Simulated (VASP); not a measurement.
# RbSnICl2 with AM05: from relaxation to properties, part 3 of 6

Aim: relax RbSnICl2, then compute properties on the relaxed cell. The cell is invented: it takes the structure of a Materials Project entry for RbSnBr3 (space group 1 there), with some of its atoms replaced by other elements, volume scaled by an estimate. It may not be a known or stable phase.

VASP 6.6.1; AM05; plane waves and PAW (I, Sn_d, Rb_sv, Cl); invented cell.

So far, gap on the k-mesh (eV): step 3 (full relaxation (AM05)) 2.07.

## Step 5: Density, ELF and potential (AM05)

The relaxed cell gets a fresh self-consistent run, on a basis set for its own volume, to fix the density and to check the remaining stress.

Contents of INCAR:

```
SYSTEM = RbSnICl2
PREC = Accurate
ENCUT = 400
EDIFF = 1E-06
NELM = 100
ISMEAR = 0
SIGMA = 0.05
LREAL = .FALSE.
ALGO = Normal
GGA = AM
NBANDS = 28
LORBIT = 11
LWAVE = .FALSE.
LCHARG = .TRUE.
ISIF = 2
LELF = .TRUE.
LVHAR = .TRUE.
```

Contents of POSCAR:

```
RbSnICl2
1.0
    5.6648714335     -0.0845865051      0.0509770855
   -0.1164479863      6.2471443144      0.0573800655
   -0.0515115932     -0.2208488472      5.6650650366
I Sn Rb Cl
1 1 1 2
Direct
    0.4958486203      0.9745628223      0.5157972471
    0.4794662075      0.4755166829      0.5009945316
    0.9754371653      0.1375808147      0.0034817219
    0.4841416124      0.4424240539      0.0407683809
    0.0187613944      0.4412396261      0.5087611186
```

Contents of KPOINTS:

```
Automatic mesh
0
Gamma
4 3 4
0 0 0
```

Potentials, in the order of the species: I, Sn_d, Rb_sv and Cl (PBE family, release 64).

Launch:

```console
$ mpirun -np 2 vasp_std
```

Output:

```text
[banner, memory and clock lines left out]
running    2 mpi-ranks, on    1 nodes
 distrk:  each k-point on    2 cores,    1 groups
 distr:  one band on    1 cores,    2 groups

 POSCAR found type information on POSCAR I SnRbCl
 POSCAR found :  4 types and       5 ions
 [... a notice as in an earlier step ...]

 LDA part: xc-table for (Slater+PW92), standard interpolation
 POSCAR, INCAR and KPOINTS ok, starting setup
 FFT: planning ... GRIDC
 FFT: planning ... GRID_SOFT
 FFT: planning ... GRID
 WAVECAR not read
 entering main loop
       N       E                     dE             d eps       ncg     rms          rms(c)
[... 1 cycle as in an earlier step ...]
DAV:   2     0.264383278309E+02   -0.31375E+03   -0.30384E+03  1724   0.296E+02
DAV:   3    -0.144757463835E+02   -0.40914E+02   -0.40622E+02  1760   0.123E+02
DAV:   4    -0.167454465218E+02   -0.22697E+01   -0.22639E+01  2336   0.292E+01
DAV:   5    -0.167841317984E+02   -0.38685E-01   -0.38665E-01  2044   0.308E+00    0.608E+00
DAV:   6    -0.162229456252E+02    0.56119E+00   -0.11071E+00  2156   0.647E+00    0.372E+00
DAV:   7    -0.162010265697E+02    0.21919E-01   -0.41649E-01  2008   0.306E+00    0.159E+00
DAV:   8    -0.162160981841E+02   -0.15072E-01   -0.49802E-02  1728   0.153E+00    0.261E-01
DAV:   9    -0.162193515414E+02   -0.32534E-02   -0.84030E-03  2024   0.577E-01    0.126E-01
DAV:  10    -0.162210639226E+02   -0.17124E-02   -0.15978E-03  1620   0.199E-01    0.675E-02
DAV:  11    -0.162218847354E+02   -0.82081E-03   -0.79978E-04  1904   0.163E-01    0.218E-02
DAV:  12    -0.162219223714E+02   -0.37636E-04   -0.56752E-05  2028   0.378E-02    0.137E-02
DAV:  13    -0.162219398071E+02   -0.17436E-04   -0.12415E-05  1664   0.187E-02    0.443E-03
DAV:  14    -0.162219415969E+02   -0.17898E-05   -0.10589E-06  1484   0.582E-03    0.299E-03
DAV:  15    -0.162219423307E+02   -0.73381E-06   -0.69384E-07  1104   0.512E-03
   1 F= -.16221942E+02 E0= -.16221942E+02  d E =-.155229E-12
```

Wall time 47 s (2 MPI ranks of AMD EPYC 9R14 (Zen 4), shared host); peak memory 0.41 GiB; 91 s of CPU time.

From OUTCAR (step 5):

```text
   NELECT =      44.0000    total number of electrons

 E-fermi :   1.3735

  Total        0.0084864      0.0146581      0.0006351      0.0006806      0.0047917      0.0097826
  in kB        0.0678083      0.1171216      0.0050747      0.0054383      0.0382868      0.0781652
  external PRESSURE =       0.0633349 kB  Pullay stress =       0.0000000 kB

  FREE ENERGIE OF THE ION-ELECTRON SYSTEM (eV)
  ---------------------------------------------------
  free  energy   TOTEN  =       -16.2219423307 eV

  energy  without entropy=      -16.2219423307  energy(sigma->0) =      -16.22194233

[... 17 parts as in an earlier step ...]

[... 2 further parts left out ...]
```

This step gave:

| Property | Result |
| --- | --- |
| electronic steps | 15 |

Valence electrons inside each PAW sphere by angular momentum. Sphere charges, by row:

| atom | s (e) | p (e) | d (e) | tot (e) |
| --- | --- | --- | --- | --- |
| I1 | 1.506 | 2.782 | 0.011 | 4.299 |
| Sn2 | 1.408 | 0.614 | 10 | 12.03 |
| Rb3 | 1.932 | 5.35 | 0.014 | 7.296 |
| Cl4 | 1.589 | 3.5 | 0 | 5.089 |
| Cl5 | 1.589 | 3.5 | 0 | 5.089 |

Valence density in the bc plane at fractional x = 0.479, with atoms of I and Sn and Cl within 0.2 Å of it. It is the smooth field of the valence electrons, not physical close to the nuclei.

Ten steps, logarithmic in the rise over the least value, from '_' (0 e/Å³) to '@' (11 e/Å³), each cell a mean:
```
::::::::--==++****++--::::::::::::
::::::::::--======----::::::::::::
::::::::::::--------::::::::::::::
----::::::::::----::::::::::::----
====--::::::--====----::::----====
======------==**##**==------======
::====----==**%%@@%%++------====__
::====----==##@@@@%%**------====__
======------++%%%%##==------======
====--::::--==++++==--::::----====
----::::::::--------::::::::::----
::::::::::--======----::::::::::::
::::::::--==++**++++--::::::::::::
::::::::--++**++++++==--::::::::::
::::::::--++**==++**==--::::::::::
```
Columns run along b (6.2 Å), rows up along c (5.7 Å). Atoms in or near the plane, at fractional coordinates: I at (0.97, 0.52), Sn at (0.48, 0.50), Cl at (0.44, 0.04).

ELF in the bc plane at fractional x = 0.479, with atoms of I and Sn and Cl within 0.2 Å of it. It is the smooth field of the valence electrons, not physical close to the nuclei.

Values, 8 rows by 16 columns, each cell a mean:
```
0.14 0.05 0.04 0.25 0.62 0.80 0.82 0.81 0.83 0.75 0.51 0.16 0.02 0.03 0.12 0.18
0.73 0.56 0.25 0.07 0.10 0.23 0.33 0.35 0.30 0.20 0.09 0.04 0.12 0.41 0.67 0.76
0.88 0.85 0.72 0.35 0.20 0.30 0.39 0.41 0.43 0.42 0.33 0.22 0.45 0.77 0.87 0.88
0.67 0.81 0.80 0.54 0.34 0.45 0.30 0.26 0.22 0.38 0.43 0.37 0.64 0.83 0.78 0.63
0.81 0.85 0.77 0.46 0.28 0.39 0.32 0.22 0.23 0.38 0.36 0.32 0.61 0.83 0.84 0.79
0.85 0.74 0.44 0.14 0.12 0.24 0.35 0.39 0.36 0.26 0.15 0.10 0.30 0.66 0.82 0.86
0.38 0.17 0.05 0.16 0.50 0.73 0.79 0.78 0.79 0.70 0.43 0.11 0.03 0.15 0.37 0.46
0.01 0.01 0.09 0.49 0.81 0.88 0.68 0.46 0.80 0.88 0.75 0.36 0.04 0.01 0.01 0.02
```
Columns run along b (6.2 Å), rows up along c (5.7 Å). Atoms in or near the plane, at fractional coordinates: I at (0.97, 0.52), Sn at (0.48, 0.50), Cl at (0.44, 0.04).

Electrostatic potential energy in the bc plane at fractional x = 0.479, with atoms of I and Sn and Cl within 0.2 Å of it. With pseudopotentials it is smooth inside the atoms' cores, unlike the true potential.

Ten even steps from '_' (-96 eV) to '@' (5 eV), each cell a mean:
```
@@@@@@@@@@@@**--==%%@@@@@@@@@@@@@@
@@@@@@@@@@@@@@%%%%@@@@@@@@@@@@@@@@
@@@@@@@@@@@@@@@@@@@@@@@@@@@@@@@@@@
@@@@@@@@@@@@@@@@@@@@@@@@@@@@@@@@@@
##%%@@@@@@@@@@%%##%%@@@@@@@@@@%%##
::++%%@@@@@@##==--++##@@@@@@%%==::
__::##@@@@%%==____..++%%@@@@**..__
__::##@@@@%%--____..++%%@@@@**..__
::++%%@@@@%%++::..--##@@@@@@##==::
##%%@@@@@@@@%%****##%%@@@@@@@@%%##
@@@@@@@@@@@@@@@@@@@@@@@@@@@@@@@@@@
@@@@@@@@@@@@@@%%@@@@@@@@@@@@@@@@@@
@@@@@@@@@@@@##==++%%@@@@@@@@@@@@@@
@@@@@@@@@@%%--__..++@@@@@@@@@@@@@@
@@@@@@@@@@%%::____++@@@@@@@@@@@@@@
```
Columns run along b (6.2 Å; values clipped at the 3rd and 97th percentile), rows up along c (5.7 Å). Atoms in or near the plane, at fractional coordinates: I at (0.97, 0.52), Sn at (0.48, 0.50), Cl at (0.44, 0.04).

In this run the pressure is 0.01 GPa, small enough to go on.

## Step 6: Band structure (AM05)

The mesh alone shows little of the dispersion and can miss band extrema, so KPOINTS_OPT adds a path through the symmetry points after the self-consistent cycle.

Contents of INCAR:

```
SYSTEM = RbSnICl2
PREC = Accurate
ENCUT = 400
EDIFF = 1E-06
NELM = 100
ISMEAR = 0
SIGMA = 0.05
LREAL = .FALSE.
ALGO = Normal
GGA = AM
NBANDS = 37
LORBIT = 11
LWAVE = .FALSE.
LCHARG = .FALSE.
KPAR = 2
```

POSCAR is that of step 5.

KPOINTS is that of step 5.

Contents of KPOINTS_OPT:

```
Line mode
16
Line-mode
Reciprocal
 -0.50000000   0.00000000   0.50000000 X
  0.00000000   0.00000000   0.00000000 GAMMA

  0.00000000   0.00000000   0.00000000 GAMMA
  0.00000000   0.50000000   0.00000000 Y

 -0.50000000   0.50000000   0.50000000 L
  0.00000000   0.00000000   0.00000000 GAMMA

  0.00000000   0.00000000   0.00000000 GAMMA
  0.00000000   0.00000000  -0.50000000 Z

 -0.50000000   0.00000000   0.00000000 N
  0.00000000   0.00000000   0.00000000 GAMMA

  0.00000000   0.00000000   0.00000000 GAMMA
  0.00000000   0.50000000  -0.50000000 M

 -0.50000000   0.50000000   0.00000000 R
  0.00000000   0.00000000   0.00000000 GAMMA
```

Launch:

```console
$ mpirun -np 2 vasp_std
```

Output:

```text
[... set-up lines as in an earlier step ...]
 entering main loop
       N       E                     dE             d eps       ncg     rms          rms(c)
DAV:   1     0.325628514618E+03    0.32563E+03   -0.15954E+04  1924   0.926E+02
DAV:   2     0.291086975085E+02   -0.29652E+03   -0.27758E+03  2180   0.244E+02
DAV:   3    -0.141840151552E+02   -0.43293E+02   -0.42709E+02  2361   0.103E+02
DAV:   4    -0.167330205279E+02   -0.25490E+01   -0.25409E+01  2862   0.248E+01
DAV:   5    -0.167840378932E+02   -0.51017E-01   -0.50979E-01  2715   0.291E+00    0.608E+00
DAV:   6    -0.162229843809E+02    0.56105E+00   -0.81887E-01  2823   0.490E+00    0.366E+00
DAV:   7    -0.162014758656E+02    0.21509E-01   -0.35805E-01  2680   0.235E+00    0.163E+00
DAV:   8    -0.162172000573E+02   -0.15724E-01   -0.45603E-02  2177   0.120E+00    0.235E-01
DAV:   9    -0.162192442252E+02   -0.20442E-02   -0.69304E-03  2576   0.470E-01    0.127E-01
DAV:  10    -0.162211552581E+02   -0.19110E-02   -0.18213E-03  2079   0.168E-01    0.659E-02
DAV:  11    -0.162218850340E+02   -0.72978E-03   -0.68240E-04  2354   0.124E-01    0.265E-02
DAV:  12    -0.162219224291E+02   -0.37395E-04   -0.51789E-05  2575   0.293E-02    0.170E-02
DAV:  13    -0.162219398973E+02   -0.17468E-04   -0.11864E-05  2149   0.137E-02    0.514E-03
DAV:  14    -0.162219415779E+02   -0.16806E-05   -0.99661E-07  2145   0.532E-03    0.247E-03
DAV:  15    -0.162219423488E+02   -0.77092E-06   -0.68893E-07  1699   0.386E-03
   1 F= -.16221942E+02 E0= -.16221942E+02  d E =-.602670E-21
 Start KPOINTS_OPT (optional k-point list driver)
k-point batch [1-26\112]
       N       E                     dE             ncg
DAV:   1    -0.204043481367E+04   -0.11584E+05     1924
DAV:   2    -0.968625831798E+04   -0.76458E+04     2228
DAV:   3    -0.107909003613E+05   -0.11046E+04     2404
DAV:   4    -0.108578851878E+05   -0.66985E+02     3096
DAV:   5    -0.108588326678E+05   -0.94748E+00     2576
DAV:   6    -0.108588526129E+05   -0.19945E-01     2835
DAV:   7    -0.108588532610E+05   -0.64811E-03     2888
DAV:   8    -0.108588532744E+05   -0.13456E-04     2808
DAV:   9    -0.108588532747E+05   -0.26602E-06     1800
[...]
k-point batch [105-112\112]
       N       E                     dE             ncg
DAV:   1     0.120547761106E+05   -0.22054E+04      592
DAV:   2     0.972459344781E+04   -0.23302E+04      688
DAV:   3     0.938880036774E+04   -0.33579E+03      744
DAV:   4     0.936831279657E+04   -0.20488E+02     1000
DAV:   5     0.936814390060E+04   -0.16890E+00      768
DAV:   6     0.936813918533E+04   -0.47153E-02      920
DAV:   7     0.936813908463E+04   -0.10070E-03      864
DAV:   8     0.936813908119E+04   -0.34483E-05      904
DAV:   9     0.936813908112E+04   -0.69876E-07      552
```

Elapsed: 3.2 min, on 2 MPI ranks; peak memory 0.69 GiB; 6.2 min of CPU time.

OUTCAR, selected parts (step 6):

```text
   k-points           NKPTS =     26   k-points in BZ     NKDIM =     26   number of bands    NBANDS=     37

   NELECT =      44.0000    total number of electrons

 E-fermi :   1.4595

 k-point     2 :       0.2500   -0.0000   -0.0000
  band No.  band energies     occupation
    ...
     18      -1.4076      2.00000
     19      -1.1128      2.00000
     20      -0.9552      2.00000
     21      -0.4320      2.00000
     22      -0.3227      2.00000
     23       5.0694      0.00000
     24       5.3626      0.00000
     25       6.2373      0.00000
     26       6.3808      0.00000
     27       6.5280      0.00000
    ...

  Total        0.0081208      0.0142107      0.0002601      0.0006749      0.0047817      0.0097765
  in kB        0.0648869      0.1135472      0.0020782      0.0053927      0.0382069      0.0781171
  external PRESSURE =       0.0601708 kB  Pullay stress =       0.0000000 kB

 POSITION                                       TOTAL-FORCE (eV/Angst)
 -----------------------------------------------------------------------------------
      2.66886      5.93238      3.00322        -0.000864      0.007017      0.006419
      2.63493      2.81942      2.88989        -0.006391     -0.001488      0.003010
      5.50953      0.77621      0.07734         0.002190      0.004312     -0.008284
      2.68898      2.71393      0.28102        -0.002220     -0.006232      0.002620
      0.02869      2.64254      2.90844         0.007285     -0.003608     -0.003765
 -----------------------------------------------------------------------------------
    total drift:                               -0.000514     -0.000500     -0.000352

  FREE ENERGIE OF THE ION-ELECTRON SYSTEM (eV)
  ---------------------------------------------------
  free  energy   TOTEN  =       -16.2219423488 eV

  energy  without entropy=      -16.2219423488  energy(sigma->0) =      -16.22194235

[... 11 parts as in an earlier step ...]

[... 5 further parts left out ...]
```

Spin-orbit coupling is off here; with elements this heavy it splits and shifts levels by tenths of an eV or more.

Numbers from this step:

```
bands                             : 37
Fermi energy                      : 1.460 eV
pressure                          : 0.006017 GPa
least gap on mesh and path        : 1.042 eV
least direct gap on mesh and path : 1.042 eV
valence top at k                  : -0.5, 0.5, 0.5
conduction bottom at k            : -0.5, 0.5, 0.5
least direct gap at k             : -0.5, 0.5, 0.5
```

The electronic bands at the labelled points (eV, zero at the valence-band top; v1 is the highest filled band, c1 the lowest empty one):

| point | v4 | v3 | v2 | v1 | c1 | c2 | c3 | c4 |
| --- | --- | --- | --- | --- | --- | --- | --- | --- |
| X | -2.74 | -2.41 | -2.39 | -1.01 | 1.87 | 1.94 | 4.41 | 4.51 |
| 0.47 of the way | -2.84 | -2.59 | -2.20 | -1.96 | 3.19 | 3.33 | 4.00 | 4.60 |
| Γ | -3.01 | -2.55 | -2.02 | -2.02 | 2.83 | 4.52 | 4.55 | 4.71 |
| 0.47 of the way | -3.02 | -2.19 | -2.08 | -2.05 | 3.13 | 3.50 | 4.53 | 4.58 |
| Y | -3.02 | -2.15 | -2.15 | -1.08 | 1.62 | 3.83 | 4.44 | 4.51 |
| jump to L | -2.69 | -1.96 | -1.95 | 0.00 | 1.04 | 1.38 | 1.52 | 3.95 |
| 0.47 of the way | -2.86 | -2.11 | -2.10 | -1.71 | 2.73 | 2.93 | 3.25 | 4.23 |
| Γ | -3.01 | -2.55 | -2.02 | -2.02 | 2.83 | 4.52 | 4.55 | 4.71 |
| 0.47 of the way | -2.85 | -2.65 | -2.13 | -2.02 | 3.32 | 3.76 | 4.52 | 4.71 |
| Z | -2.72 | -2.37 | -2.09 | -1.93 | 2.31 | 4.36 | 4.43 | 4.46 |
| jump to N | -2.72 | -2.37 | -2.09 | -1.92 | 2.31 | 4.37 | 4.43 | 4.47 |
| 0.47 of the way | -2.78 | -2.67 | -2.14 | -2.03 | 3.38 | 3.59 | 4.52 | 4.66 |
| Γ | -3.01 | -2.55 | -2.02 | -2.02 | 2.83 | 4.52 | 4.55 | 4.71 |
| 0.47 of the way | -2.94 | -2.22 | -2.09 | -1.96 | 3.24 | 3.42 | 3.79 | 4.34 |
| M | -2.91 | -2.17 | -1.95 | -0.51 | 1.30 | 1.81 | 4.04 | 4.85 |
| jump to R | -2.90 | -2.18 | -1.95 | -0.51 | 1.31 | 1.81 | 4.04 | 4.84 |
| 0.47 of the way | -2.94 | -2.14 | -2.09 | -1.83 | 2.91 | 3.23 | 3.86 | 4.28 |
| Γ | -3.01 | -2.55 | -2.02 | -2.02 | 2.83 | 4.52 | 4.55 | 4.71 |

Of the projections kept (I, Sn, Rb, Cl), the largest for each band there; the rest of the weight can lie on other orbitals:

| point | v4 | v3 | v2 | v1 | c1 | c2 | c3 | c4 |
| --- | --- | --- | --- | --- | --- | --- | --- | --- |
| X | Cl 0.97 | I 0.93 | I 0.89 | Cl 0.57 | Sn 0.81 | Sn 0.79 | Rb 0.41 | Sn 0.54 |
| Γ | Cl 0.99 | Cl 0.66 | I 0.93 | I 0.92 | Rb 0.43 | Rb 0.46 | Sn 0.61 | Sn 0.62 |
| Y | Cl 0.98 | I 0.97 | I 0.97 | I 0.66 | Sn 0.77 | Cl 0.41 | Sn 0.53 | Sn 0.53 |
| L | I 0.48 | I 0.72 | I 0.70 | Sn 0.48 | Sn 0.79 | Sn 0.83 | Sn 0.74 | Rb 0.72 |
| Γ | Cl 0.99 | Cl 0.66 | I 0.93 | I 0.92 | Rb 0.43 | Rb 0.46 | Sn 0.61 | Sn 0.62 |
| Z | Cl 0.76 | I 0.78 | I 0.63 | Cl 0.52 | Sn 0.79 | I 0.43 | Rb 0.42 | Sn 0.61 |

The path lowers the gap by 1.03 eV against the mesh alone, so a band edge lies off the mesh.

(Part 3 of 6 ends here.)

[Lines on the potential files, build, host, timing and source positions are cut from VASP's logs without a mark.]

[Logs are printed without paths, hosts, clocks, repeated set-up lines and the standing remarks that a program may print on its own settings, such as how far it seeks lower states.]

[Hosts, paths, dates, database ids (printed as entryN), source tags and the programs' standing remarks are cut or masked in the printed files.]

[A measured line is paired with the nearest computed mode of its activity, which favours agreement.]

[In band tables of VASP the shares of atoms and orbitals are scaled to a sum of 1 inside the atoms' spheres.]
